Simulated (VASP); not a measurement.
# C (Graphite) with r2SCAN + rVV10: from relaxation to properties, part 2 of 6

How well does r2SCAN + rVV10 reproduce what experiment finds for C (Graphite)? The cell is relaxed first, and properties follow on it. Left out of this account: 1 further run (core levels: core levels are not valid at this level). The start is a cell from a database of measured crystal structures.

VASP 6.6.1; r2SCAN with rVV10; plane waves and PAW (C).

So far. Step 2 (Relaxing cell and atoms (r2SCAN + rVV10)): It ends with forces that vanish by symmetry and a pressure of -0.04 GPa. The volume lies +0.1 % from that of the database's start. The relaxed cell has a = 2.457, c = 6.695 Å (conventional setting).

The database entry behind the starting cell differs from later determinations by our own check (0.1 to 0.3 % short, probably kX units), so it need not match the best structure at ambient conditions.

### 3. Density, ELF and potential (r2SCAN + rVV10)

The relaxed cell gets a fresh self-consistent run, on a basis set for its own volume, to fix the density and to check the remaining stress.

The input, INCAR:

```
SYSTEM = C
PREC = Accurate
ENCUT = 520
EDIFF = 1E-06
NELM = 100
ISMEAR = 0
SIGMA = 0.05
LREAL = .FALSE.
ALGO = Normal
METAGGA = R2SCAN
LUSE_VDW = .TRUE.
IVDW_NL = 2
BPARAM = 11.95
CPARAM = 0.0093
LASPH = .TRUE.
NBANDS = 14
LORBIT = 11
LWAVE = .FALSE.
LCHARG = .TRUE.
ISIF = 2
LELF = .TRUE.
LVHAR = .TRUE.
```

The input, POSCAR:

```
C
1.0
    2.4572707737      0.0000000000      0.0000000000
   -1.2286353869      2.1280589140      0.0000000000
    0.0000000000      0.0000000000      6.6954573819
C
4
Direct
    0.0000000000      0.0000000000      0.7500000000
    0.0000000000      0.0000000000      0.2500000000
    0.3333333333      0.6666666667      0.7500000000
    0.6666666667      0.3333333333      0.2500000000
```

The input, KPOINTS:

```
Automatic mesh
0
Gamma
10 10 4
0 0 0
```

PAW data sets: C (PBE family, release 64).

Run with:

```bash
mpirun -np 4 vasp_std
```

The log of the run:

```text
[banner, memory and clock lines left out]
running    4 mpi-ranks, on    1 nodes
 distrk:  each k-point on    4 cores,    1 groups
 distr:  one band on    1 cores,    4 groups

 POSCAR found type information on POSCAR C
 POSCAR found :  1 types and       4 ions
 [... a notice as in an earlier step ...]

 [... a notice as in an earlier step ...]

 LDA part: xc-table for (None), standard interpolation
|                                                                             |
|           W    W    AA    RRRRR   N    N  II  N    N   GGGG   !!!           |
|           W    W   A  A   R    R  NN   N  II  NN   N  G    G  !!!           |
|           W    W  A    A  R    R  N N  N  II  N N  N  G       !!!           |
|           W WW W  AAAAAA  RRRRR   N  N N  II  N  N N  G  GGG   !            |
|           WW  WW  A    A  R   R   N   NN  II  N   NN  G    G                |
|           W    W  A    A  R    R  N    N  II  N    N   GGGG   !!!           |
|                                                                             |
|     The number of bands has been changed from the values supplied in        |
|     The orbitals not found in the WAVECAR file will be initialized with     |
|     random numbers, which is usually adequate. For correlated               |
|     calculations, however, you should redo the groundstate calculation.     |
|     I found NBANDS = 14. Now, NBANDS = 16.                                  |
|                                                                             |

 POSCAR, INCAR and KPOINTS ok, starting setup
 FFT: planning ... GRIDC
 FFT: planning ... GRID_SOFT
 FFT: planning ... GRID
 WAVECAR not read
 entering main loop
       N       E                     dE             d eps       ncg     rms          rms(c)
Total rVV10 correction in eV:      0.2384364    16.1851679
DAV:   1     0.280874911054E+02    0.28087E+02   -0.80423E+03  1344   0.944E+02
DAV:   2    -0.427010075144E+02   -0.70788E+02   -0.64557E+02  1880   0.193E+02
DAV:   3    -0.451521712689E+02   -0.24512E+01   -0.24426E+01  1728   0.339E+01
DAV:   4    -0.451712115256E+02   -0.19040E-01   -0.19031E-01  1752   0.350E+00
DAV:   5    -0.451714925667E+02   -0.28104E-03   -0.28102E-03  1632   0.400E-01    0.826E+00
Total rVV10 correction in eV:      0.2646915    16.1851674
DAV:   6    -0.398742909664E+02    0.52972E+01   -0.98261E-01  1544   0.644E+00    0.586E+00
Total rVV10 correction in eV:      0.3027118    16.1851673
DAV:   7    -0.394281299934E+02    0.44616E+00   -0.10530E+00  1600   0.663E+00    0.183E+00
Total rVV10 correction in eV:      0.3072737    16.1851674
DAV:   8    -0.394357922933E+02   -0.76623E-02   -0.42428E-02  1608   0.131E+00    0.679E-01
Total rVV10 correction in eV:      0.3112674    16.1851674
DAV:   9    -0.394375399565E+02   -0.17477E-02   -0.11972E-03  1544   0.282E-01    0.350E-02
Total rVV10 correction in eV:      0.3116950    16.1851674
DAV:  10    -0.394375717733E+02   -0.31817E-04   -0.19445E-05  1784   0.358E-02    0.279E-02
Total rVV10 correction in eV:      0.3119738    16.1851674
DAV:  11    -0.394375822949E+02   -0.10522E-04   -0.41889E-06  1496   0.170E-02    0.109E-03
Total rVV10 correction in eV:      0.3119981    16.1851674
DAV:  12    -0.394375823351E+02   -0.40176E-07   -0.85383E-08  1248   0.221E-03
Total rVV10 correction in eV:      0.3119970    16.1851674
Total rVV10 correction in eV:      0.3119977    16.1851674
   1 F= -.39437582E+02 E0= -.39437582E+02  d E =-.939074E-15
```

The job ended after 16 s (4 MPI ranks of Intel Xeon Platinum 8488C (Sapphire Rapids), shared host; peak memory 0.59 GiB).

OUTCAR, selected parts (step 3):

```text
  LATTYP: Found a hexagonal cell.
 ALAT       =     2.4572707737
 C/A-ratio  =     2.7247535980

 Found     42 irreducible k-points:

   k-points           NKPTS =     42   k-points in BZ     NKDIM =     42   number of bands    NBANDS=     16

   NELECT =      16.0000    total number of electrons

 E-fermi :   4.3959

 k-point     1 :       0.0000    0.0000    0.0000
  band No.  band energies     occupation
    ...
      4      -2.3088      2.00000
      5       1.4936      2.00000
      6       1.4936      2.00000
      7       1.5134      2.00000
      8       1.5134      2.00000
      9       9.0336      0.00000
     10      13.4011      0.00000
     11      13.4011      0.00000
     12      13.4572      0.00000
     13      13.4572      0.00000
    ...

 k-point     2 :       0.1000   -0.0000    0.0000
  band No.  band energies     occupation
    ...
      4      -2.0204      2.00000
      5       0.4894      2.00000
      6       0.5314      2.00000
      7       0.9782      2.00000
      8       1.0116      2.00000
      9       9.3329      0.00000
     10      13.4718      0.00000
     11      13.5793      0.00000
     12      14.4589      0.00000
     13      14.5146      0.00000
    ...

  Total        0.0012375      0.0012375     -0.0200929     -0.0000000      0.0000000     -0.0000000
  in kB        0.0566296      0.0566296     -0.9194693     -0.0000000      0.0000000     -0.0000000
  external PRESSURE =      -0.2687367 kB  Pullay stress =       0.0000000 kB

  energy-cutoff  :      520.00
  volume of cell :       35.01
      direct lattice vectors                 reciprocal lattice vectors
     2.457270774  0.000000000  0.000000000     0.406955558  0.234955901  0.000000000
    -1.228635387  2.128058914  0.000000000     0.000000000  0.469911802  0.000000000
     0.000000000  0.000000000  6.695457382     0.000000000  0.000000000  0.149354994

 POSITION                                       TOTAL-FORCE (eV/Angst)
 -----------------------------------------------------------------------------------
      0.00000      0.00000      5.02159        -0.000000      0.000000     -0.000000
      0.00000      0.00000      1.67386         0.000000     -0.000000     -0.000000
     -0.00000      1.41871      5.02159         0.000000     -0.000000     -0.000000
      1.22864      0.70935      1.67386        -0.000000      0.000000      0.000000
 -----------------------------------------------------------------------------------
    total drift:                               -0.000000      0.000000      0.000000

  FREE ENERGIE OF THE ION-ELECTRON SYSTEM (eV)
  ---------------------------------------------------
  free  energy   TOTEN  =       -39.4375823351 eV

  energy  without entropy=      -39.4375823351  energy(sigma->0) =      -39.43758234

 total charge
# of ion       s       p       d       tot
------------------------------------------
    1        0.879   1.782   0.000   2.661
    2        0.879   1.782   0.000   2.661
    3        0.878   1.787   0.000   2.664
    4        0.878   1.787   0.000   2.664
--------------------------------------------------
tot          3.513   7.138   0.000  10.650

[... 6 parts as in an earlier step ...]

[... 5 further parts left out ...]
```

Numbers from this step:

```
SCF cycles   : 12
bands        : 16
Fermi energy : 4.396 eV
pressure     : -0.02687 GPa
```

Valence electrons inside each PAW sphere by angular momentum. Sphere charges, by row:

| atom | s (e) | p (e) | d (e) | tot (e) |
| --- | --- | --- | --- | --- |
| C1 | 0.879 | 1.782 | 0 | 2.661 |
| C2 | 0.879 | 1.782 | 0 | 2.661 |
| C3 | 0.878 | 1.787 | 0 | 2.664 |
| C4 | 0.878 | 1.787 | 0 | 2.664 |

Valence density in the ac plane at fractional y = 0.000, with atoms of C within 0.2 Å of it. It is the smooth field of the valence electrons, not physical close to the nuclei.

Values in e/Å³, 24 rows by 13 columns, each cell a mean:
```
0.1 0.1 0.1 0.1 0.0 0.0 0.0 0.0 0.0 0.0 0.1 0.1 0.1
0.1 0.1 0.1 0.1 0.1 0.1 0.1 0.1 0.1 0.1 0.1 0.1 0.1
0.4 0.4 0.3 0.3 0.2 0.2 0.2 0.2 0.2 0.2 0.3 0.3 0.4
0.9 0.9 0.8 0.7 0.5 0.4 0.4 0.4 0.4 0.5 0.7 0.8 0.9
1.4 1.5 1.4 1.2 0.9 0.8 0.7 0.7 0.8 0.9 1.2 1.4 1.5
1.4 1.7 1.9 1.6 1.2 1.0 0.8 0.8 1.0 1.2 1.6 1.9 1.7
1.4 1.6 1.7 1.4 1.1 0.9 0.8 0.8 0.9 1.1 1.4 1.7 1.6
1.1 1.1 1.0 0.8 0.6 0.5 0.5 0.5 0.5 0.6 0.8 1.0 1.1
0.5 0.5 0.4 0.4 0.3 0.3 0.2 0.2 0.3 0.3 0.4 0.4 0.5
0.2 0.2 0.2 0.2 0.1 0.1 0.1 0.1 0.1 0.1 0.2 0.2 0.2
0.1 0.1 0.1 0.1 0.1 0.1 0.0 0.0 0.1 0.1 0.1 0.1 0.1
0.0 0.0 0.0 0.0 0.0 0.0 0.0 0.0 0.0 0.0 0.0 0.0 0.0
0.1 0.1 0.1 0.1 0.0 0.0 0.0 0.0 0.0 0.0 0.1 0.1 0.1
0.1 0.1 0.1 0.1 0.1 0.1 0.1 0.1 0.1 0.1 0.1 0.1 0.1
0.4 0.4 0.3 0.3 0.2 0.2 0.2 0.2 0.2 0.2 0.3 0.3 0.4
0.9 0.9 0.8 0.7 0.5 0.4 0.4 0.4 0.4 0.5 0.7 0.8 0.9
1.4 1.5 1.4 1.2 0.9 0.8 0.7 0.7 0.8 0.9 1.2 1.4 1.5
1.4 1.7 1.9 1.6 1.2 1.0 0.8 0.8 1.0 1.2 1.6 1.9 1.7
1.4 1.6 1.7 1.4 1.1 0.9 0.8 0.8 0.9 1.1 1.4 1.7 1.6
1.1 1.1 1.0 0.8 0.6 0.5 0.5 0.5 0.5 0.6 0.8 1.0 1.1
0.5 0.5 0.4 0.4 0.3 0.3 0.2 0.2 0.3 0.3 0.4 0.4 0.5
0.2 0.2 0.2 0.2 0.1 0.1 0.1 0.1 0.1 0.1 0.2 0.2 0.2
0.1 0.1 0.1 0.1 0.1 0.1 0.0 0.0 0.1 0.1 0.1 0.1 0.1
0.0 0.0 0.0 0.0 0.0 0.0 0.0 0.0 0.0 0.0 0.0 0.0 0.0
```
Columns run along a (2.5 Å), rows up along c (6.7 Å). Atoms in or near the plane, at fractional coordinates: C at (0.00, 0.75), C at (0.00, 0.25).

Electrostatic potential energy in the ac plane at fractional y = 0.000, with atoms of C within 0.2 Å of it. With pseudopotentials it is smooth inside the atoms' cores, unlike the true potential.

Ten even steps from '0' (-48 eV) to '9' (4 eV), each cell a mean:
```
9999999999999
9999999999999
8889999999988
4468888888864
1016788887610
8403777777304
3104777777401
2357888888753
7889999999988
9999999999999
9999999999999
9999999999999
9999999999999
9999999999999
8889999999988
4468888888864
1016788887610
8403777777304
3104777777401
2357888888753
7889999999988
9999999999999
9999999999999
9999999999999
```
Columns run along a (2.5 Å; values clipped at the 3rd and 97th percentile), rows up along c (6.7 Å). Atoms in or near the plane, at fractional coordinates: C at (0.00, 0.75), C at (0.00, 0.25).

ELF in the ac plane at fractional y = 0.000, with atoms of C within 0.2 Å of it. It is the smooth field of the valence electrons, not physical close to the nuclei.

Ten even steps from '_' (0.00) to '@' (0.83), each cell a mean:
```
......________________....
======--::::....::::--====
######****========****####
**##%%%%%%**++++**%%%%%%##
::==##@@@@%%****%%@@@@##==
__..**@@@@%%****%%@@@@**..
..::##@@@@%%****%%@@@@##::
++**%%%%%%##****##%%%%%%**
########**++====++**######
++++++==----::::----==++++
..........________........
__________________________
......________________....
======--::::....::::--====
######****========****####
**##%%%%%%**++++**%%%%%%##
::==##@@@@%%****%%@@@@##==
__..**@@@@%%****%%@@@@**..
..::##@@@@%%****%%@@@@##::
++**%%%%%%##****##%%%%%%**
########**++====++**######
++++++==----::::----==++++
..........________........
__________________________
```
Columns run along a (2.5 Å), rows up along c (6.7 Å). Atoms in or near the plane, at fractional coordinates: C at (0.00, 0.75), C at (0.00, 0.25).

In this run the pressure is -0.03 GPa, small enough to go on.

(Part 2 of 6 ends here.)

[Lines on the potential files, build, host, timing and source positions are cut from VASP's logs without a mark.]

[Logs are printed without paths, hosts, clocks, repeated set-up lines and the standing remarks that a program may print on its own settings, such as how far it seeks lower states.]

[Hosts, paths, dates, database ids (printed as entryN), source tags and the programs' standing remarks are cut or masked in the printed files.]

[A measured line is paired with the nearest computed mode of its activity, which favours agreement.]

[In band tables of VASP the shares of atoms and orbitals are scaled to a sum of 1 inside the atoms' spheres.]
